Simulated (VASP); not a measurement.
# MgH2S2 in VASP: single point with PBE

Aim: the single point of MgH2S2 with PBE.

All numbers are computed with VASP 6.6.1; they aren't measurements. Logs are shortened: lines on timing, memory, paths and dates and some standing lists are left out, and cuts for length are marked.

**1. The slab as given**

The cell holds a slab with vacuum, 5 atoms: a = 4.002 Å, b = 4.002 Å, c = 20.170 Å, α = 90.00°, β = 90.00°, γ = 59.91°.

**2. Single point, PBE**

INCAR

```
SYSTEM = MgH2S2
PREC = Accurate ; ENCUT = 520
EDIFF = 1E-7 ; ISMEAR = -1
SIGMA = 0.05 ; LREAL = .FALSE.
LASPH = .TRUE. ; NELM = 100
ALGO = Normal ; ISIF = 2
LWAVE = .FALSE. ; LCHARG = .FALSE.
GGA = PE ; NBANDS = 16
```

KPOINTS

```
regular mesh
0
G
  8 8 1
  0 0 0
```

POSCAR

```
MgH2S2
1.0
    4.0019911429     -0.0044085401      0.0000000000
    2.0104448883      3.4603560358      0.0000000000
    0.0000000000      0.0000000000     20.1700000000
S Mg H
2 1 2
Direct
   -0.0368482220      0.0287509471      0.5611142134
    0.6294032649      0.6950024340      0.4388857866
    0.2962460041      0.3619082079      0.5000000000
    0.9629116764      0.0281714055      0.6280625811
    0.6299828065      0.6952425356      0.3719374189
```

Potentials or basis: VASP PAW PBE potentials, release 64 (S, Mg, H).

Started as:

```sh
$ cat potpaw_PBE.64/S/POTCAR potpaw_PBE.64/Mg/POTCAR potpaw_PBE.64/H/POTCAR > POTCAR
$ mpirun -np 1 vasp_std > vasp.out
```

OUTCAR:

```text
SYSTEM = MgH2S2
   PREC = Accurate
   ENCUT = 520
   EDIFF = 1E-7
   ISMEAR = -1
   LREAL = .FALSE.
   LASPH = .TRUE.
   NELM = 100
   ISIF = 2
   GGA = PE

 ion  position               nearest neighbor table
   1  0.963  0.029  0.561-   4 1.35   3 2.62   3 2.62   3 2.62
   2  0.629  0.695  0.439-   5 1.35   3 2.62   3 2.62   3 2.62
   3  0.296  0.362  0.500-   2 2.62   1 2.62   1 2.62   2 2.62   2 2.62   1 2.62
   4  0.963  0.028  0.628-   1 1.35
   5  0.630  0.695  0.372-   2 1.35

  LATTYP: Found a base centered orthorhombic cell.
 ALAT       =     3.9963545952
 B/A-ratio  =     1.7353086767
 C/A-ratio  =     5.0470996803

  Lattice vectors:

 A1 = (  -2.0104448883,  -3.4603560358,   0.0000000000)
 A2 = (   4.0019911429,  -0.0044085401,   0.0000000000)
 A3 = (   0.0000000000,   0.0000000000,  20.1700000000)

Analysis of symmetry for initial positions (statically):
=====================================================================
 Subroutine PRICEL returns:
 Original cell was already a primitive cell.

 Routine SETGRP: Setting up the symmetry group for a
 base centered orthorhombic supercell.

 Subroutine GETGRP returns: Found  2 space group operations
 (whereof  1 operations were pure point group operations)
 out of a pool of  8 trial point group operations.

The static configuration has the point symmetry C_1 .
 The point group associated with its full space group is C_2 .

Analysis of symmetry for dynamics (positions and initial velocities):
=====================================================================
 Subroutine PRICEL returns:
 Original cell was already a primitive cell.

 Routine SETGRP: Setting up the symmetry group for a
 base centered orthorhombic supercell.

 Subroutine GETGRP returns: Found  2 space group operations
 (whereof  1 operations were pure point group operations)
 out of a pool of  8 trial point group operations.

The dynamic configuration has the point symmetry C_1 .
 The point group associated with its full space group is C_2 .

 Subroutine INISYM returns: Found  2 space group operations
 (whereof  1 operations are pure point group operations),
 and found     1 'primitive' translations

----------------------------------------------------------------------------------------

                                     Primitive cell

  volume of cell :     279.4993

  direct lattice vectors                    reciprocal lattice vectors
     4.001991143 -0.004408540  0.000000000     0.249715794 -0.145083291  0.000000000
     2.010444888  3.460356036  0.000000000     0.000318141  0.288802766  0.000000000
     0.000000000  0.000000000 20.170000000     0.000000000  0.000000000  0.049578582

  length of vectors
     4.001993571  4.001993571 20.170000000     0.288802941  0.288802941  0.049578582

  position of ions in fractional coordinates (direct lattice)
     0.963151778  0.028750947  0.561114213
     0.629403265  0.695002434  0.438885787
     0.296246004  0.361908208  0.500000000
     0.962911676  0.028171405  0.628062581
     0.629982807  0.695242536  0.371937419

  ion indices of the primitive-cell ions
   primitive index   ion index
                 1           1
                 2           2
                 3           3
                 4           4
                 5           5

----------------------------------------------------------------------------------------

 KPOINTS: regular mesh

Automatic generation of k-mesh.
 Grid dimensions read from file:
 generate k-points for:    8    8    1

 Generating k-lattice:

  Cartesian coordinates                     Fractional coordinates (reciprocal lattice)
     0.031214474 -0.018135411  0.000000000     0.125000000  0.000000000  0.000000000
     0.000039768  0.036100346  0.000000000     0.000000000  0.125000000  0.000000000
     0.000000000  0.000000000  0.049578582     0.000000000  0.000000000  1.000000000

  Length of vectors
     0.036100368  0.036100368  0.049578582

  Shift w.r.t. Gamma in fractional coordinates (k-lattice)
     0.000000000  0.000000000  0.000000000

 Subroutine IBZKPT returns following result:
 ===========================================

 Found     21 irreducible k-points:

 Following reciprocal coordinates:
            Coordinates               Weight
  0.000000  0.000000  0.000000      1.000000
  0.125000  0.000000  0.000000      4.000000
  0.250000  0.000000  0.000000      4.000000
  0.375000 -0.000000  0.000000      4.000000
  0.500000  0.000000  0.000000      2.000000
  0.125000  0.125000  0.000000      2.000000
[... 13 lines left out ...]
 -0.375000  0.375000  0.000000      2.000000
  0.500000  0.500000  0.000000      1.000000
   k-points           NKPTS =     21   k-points in BZ     NKDIM =     21   number of bands    NBANDS=     16
   number of dos      NEDOS =    301   number of ions     NIONS =      5
   total plane-waves  NPLWV = 135000
   dimension x,y,z NGX =    30 NGY =   30 NGZ =  150
   dimension x,y,z NGXF=    60 NGYF=   60 NGZF=  300
   ions per type =               2   1   2
   NGX,Y,Z   is equivalent  to a cutoff of  12.46, 12.46, 12.36 a.u.
   NGXF,Y,Z  is equivalent  to a cutoff of  24.92, 24.92, 24.73 a.u.
 SYSTEM =  MgH2S2
   PREC   = accura    normal or accurate (medium, high low for compatibility)
   ISTART =      0    job   : 0-new  1-cont  2-samecut
   ICHARG =      2    charge: 1-file 2-atom 10-const
   ISPIN  =      1    spin polarized calculation?
   LNONCOLLINEAR =      F non collinear calculations
   LSORBIT =      F    spin-orbit coupling
   LASPH  =      T    aspherical Exc in radial PAW
   ENCUT  =  520.0 eV  38.22 Ry    6.18 a.u.   7.44  7.44 37.50*2*pi/ulx,y,z
   NELM   =    100;   NELMIN=  2; NELMDL= -5     # of ELM steps
   EDIFF  = 0.1E-06   stopping-criterion for ELM
   LREAL  =      F    real-space projection
   EDIFFG = 0.1E-05   stopping-criterion for IOM
   NSW    =      0    number of steps for IOM
   IBRION =     -1    ionic relax: 0-MD 1-quasi-New 2-CG
   NFREE  =      0    steps in history (QN), initial steepest desc. (CG)
   ISIF   =      2    stress and relaxation
   ISYM   =      2    0-nonsym 1-usesym 2-fastsym
   POTIM  = 0.5000    time-step for ionic-motion
   TEBEG  =    0.0;   TEEND  =   0.0 temperature during run
   PSTRESS=    0.0 pullay stress
   NELECT =      16.0000    total number of electrons
   NUPDOWN=      -1.0000    fix difference up-down
   EMIN   =  10.00;   EMAX   =-10.00  energy-range for DOS
   EFERMI =   0.00;   METHOD = LEGACY
   ISMEAR =    -1;   SIGMA  =   0.05  broadening in eV -4-tet -1-fermi 0-gaus
   EFERMI_NEDOS =   21; number of points for ismear=-14 and -15
   IALGO  =     38    algorithm
   IMIX   =      4    mixing-type and parameters
     AMIX     =   0.40;   BMIX     =  1.00
     AMIX_MAG =   1.60;   BMIX_MAG =  1.00
  volume/ion in A,a.u.               =      55.90       377.23
  Fermi-wavevector in a.u.,A,eV,Ry     =   0.630940  1.192303  5.416276  0.398085
  Thomas-Fermi vector in A             =   1.693744
   LORBIT       =      0    0 simple, 1 ext, 2 COOP (PROOUT), +10 PAW based schemes
   GGA     = PE    functional components
   LHFCALC =     F    Hartree Fock is set to
   AEXX    =    0.0000 exact exchange contribution
   IVDW    =     0    specifies the selected vdW correction
   LEPSILON=     F    determine dielectric tensor
   LRPA    =     F    only Hartree local field effects (RPA)
 non-spin polarized calculation
  energy-cutoff  :      520.00
  volume of cell :      279.50
 maximum number of plane-waves:      7605
 NGX is ok and might be reduce to    30
   NGX = 15   NGY = 15   NGZ = 75

 number of electron      15.9999999 magnetization

 Free energy of the ion-electron system (eV)
  ---------------------------------------------------
  ext. energy  EPLUGINS =         0.00000000
  ---------------------------------------------------
  free energy    TOTEN  =       -19.64651340 eV

  energy without entropy =      -19.64651340  energy(sigma->0) =      -19.64651340

 E-fermi :  -2.1402     XC(G=0):  -2.9074

 val. band max:       -3.2739748082   @ k =   0.1250   0.1250   0.0000
 cond. band min:       0.2752363681   @ k =   0.0000   0.0000   0.0000
 fundamental gap:      3.5492111763
 Fermi energy:        -2.1402128023

 k-point     1 :       0.0000    0.0000    0.0000
  band No.  band energies     occupation
      1     -15.7984      2.00000
      2     -15.0649      2.00000
      3      -8.9081      2.00000
      4      -6.8789      2.00000
      5      -3.8873      2.00000
      6      -3.8829      2.00000
[... 8 lines left out ...]
     15       3.1778      0.00000
     16       4.4007      0.00000

 k-point     2 :       0.1250    0.0000    0.0000
  band No.  band energies     occupation
      1     -15.7316      2.00000
      2     -15.0447      2.00000
      3      -8.8463      2.00000
      4      -6.9266      2.00000
      5      -4.3113      2.00000
      6      -4.0470      2.00000
[... 8 lines left out ...]
     15       3.2457      0.00000
     16       4.0010      0.00000

 k-point     3 :       0.2500    0.0000    0.0000
  band No.  band energies     occupation
      1     -15.5551      2.00000
      2     -15.0036      2.00000
      3      -8.6711      2.00000
      4      -7.1109      2.00000
      5      -5.0968      2.00000
      6      -4.3470      2.00000
[... 8 lines left out ...]
     15       3.4159      0.00000
     16       4.2040      0.00000

 k-point     4 :       0.3750   -0.0000    0.0000
  band No.  band energies     occupation
      1     -15.3399      2.00000
      2     -14.9893      2.00000
      3      -8.4051      2.00000
      4      -7.4806      2.00000
      5      -5.6348      2.00000
      6      -4.8390      2.00000
[... 8 lines left out ...]
     15       4.0365      0.00000
     16       4.6187      0.00000

 k-point     5 :       0.5000    0.0000    0.0000
  band No.  band energies     occupation
      1     -15.2192      2.00000
      2     -15.0111      2.00000
      3      -8.1655      2.00000
      4      -7.7979      2.00000
      5      -5.7975      2.00000
      6      -5.0220      2.00000
[... 8 lines left out ...]
     15       4.8647      0.00000
     16       4.8893      0.00000

 k-point     6 :       0.1250    0.1250    0.0000
  band No.  band energies     occupation
      1     -15.7319      2.00000
      2     -15.0448      2.00000
      3      -8.8466      2.00000
      4      -6.9264      2.00000
      5      -4.3172      2.00000
      6      -4.0416      2.00000
[... 8 lines left out ...]
     15       3.2454      0.00000
     16       3.9957      0.00000
[... 210 lines left out ...]
 k-point    18 :       0.3750    0.3750    0.0000
  band No.  band energies     occupation
      1     -15.3423      2.00000
      2     -14.9898      2.00000
      3      -8.4081      2.00000
      4      -7.4785      2.00000
      5      -5.6428      2.00000
      6      -4.8359      2.00000
[... 8 lines left out ...]
     15       4.0336      0.00000
     16       4.6126      0.00000

 k-point    19 :       0.5000    0.3750    0.0000
  band No.  band energies     occupation
      1     -15.2312      2.00000
      2     -15.0027      2.00000
      3      -8.2169      2.00000
      4      -7.6680      2.00000
      5      -5.8844      2.00000
      6      -4.9753      2.00000
[... 8 lines left out ...]
     15       4.3517      0.00000
     16       4.6777      0.00000

 k-point    20 :      -0.3750    0.3750    0.0000
  band No.  band energies     occupation
      1     -15.1284      2.00000
      2     -15.0342      2.00000
      3      -8.0024      2.00000
      4      -7.7775      2.00000
      5      -6.2119      2.00000
      6      -4.7700      2.00000
[... 8 lines left out ...]
     15       4.6919      0.00000
     16       5.4429      0.00000

 k-point    21 :       0.5000    0.5000    0.0000
  band No.  band energies     occupation
      1     -15.2229      2.00000
      2     -15.0109      2.00000
      3      -8.1731      2.00000
      4      -7.7914      2.00000
      5      -5.8053      2.00000
      6      -5.0184      2.00000
[... 8 lines left out ...]
     15       4.8576      0.00000
     16       4.8811      0.00000

------------------------ aborting loop because EDIFF is reached ----------------------------------------

  FORCE on cell =-STRESS in cart. coord.  units (eV):
  Direction    XX          YY          ZZ          XY          YZ          ZX
  --------------------------------------------------------------------------------------
  -------------------------------------------------------------------------------------
  Total       -0.1033502     -0.0924342     -0.2647016     -0.0093704     -0.0012557     -0.0021846
  in kB       -0.5924356     -0.5298621     -1.5173524     -0.0537142     -0.0071979     -0.0125225
  external PRESSURE =      -0.8798833 kB  Pullay stress =       0.0000000 kB

 VOLUME and BASIS-vectors are now :
 -----------------------------------------------------------------------------
  energy-cutoff  :      520.00
  volume of cell :      279.50
      direct lattice vectors                 reciprocal lattice vectors
     4.001991143 -0.004408540  0.000000000     0.249715794 -0.145083291  0.000000000
     2.010444888  3.460356036  0.000000000     0.000318141  0.288802766  0.000000000
     0.000000000  0.000000000 20.170000000     0.000000000  0.000000000  0.049578582

 POSITION                                       TOTAL-FORCE (eV/Angst)
 -----------------------------------------------------------------------------------
      3.91233      0.09524     11.31767        -0.000434     -0.000541      0.064114
      3.91613      2.40218      8.85233         0.000686      0.000103     -0.064114
      1.91317      1.25103     10.08500         0.000021     -0.000037      0.000000
      3.91020      0.09324     12.66802        -0.000284      0.000153     -0.075123
      3.91893      2.40301      7.50198         0.000011      0.000323      0.075123
 -----------------------------------------------------------------------------------
    total drift:                                0.000014     -0.000035     -0.000000

  FREE ENERGIE OF THE ION-ELECTRON SYSTEM (eV)
  ---------------------------------------------------
  free  energy   TOTEN  =       -19.6465133952 eV

  energy  without entropy=      -19.6465133951  energy(sigma->0) =      -19.64651340
```

It took 1.8 min on 1 thread of Intel Xeon Platinum 8559C (Emerald Rapids), shared host; peak memory 0.38 GiB.

Results:

```
Free energy            : -19.6465 eV
Largest force          : 0.075 eV/Å
Band gap on the k mesh : 3.55 eV, indirect (least direct gap 3.56 eV)
```

Forces on the atoms (eV/Å):
```
S    0.000 -0.001  0.064
S    0.001  0.000 -0.064
Mg   0.000  0.000  0.000
H    0.000  0.000 -0.075
H    0.000  0.000  0.075
```

Levels at points of the mesh, in eV from the valence-band top:
```csv
k point,band 5,band 6,band 7,band 8,band 9,band 10,band 11,band 12
"(0.00, 0.00, 0.00)",-0.61,-0.61,-0.02,-0.01,3.55,4.29,4.32,5.07
"(0.50, 0.00, 0.00)",-2.52,-1.75,-1.40,-0.16,4.63,5.08,5.31,6.83
"(0.50, 0.50, 0.00)",-2.53,-1.74,-1.39,-0.15,4.64,5.08,5.32,6.82
```

As with any semilocal functional, this PBE gap is likely too small.
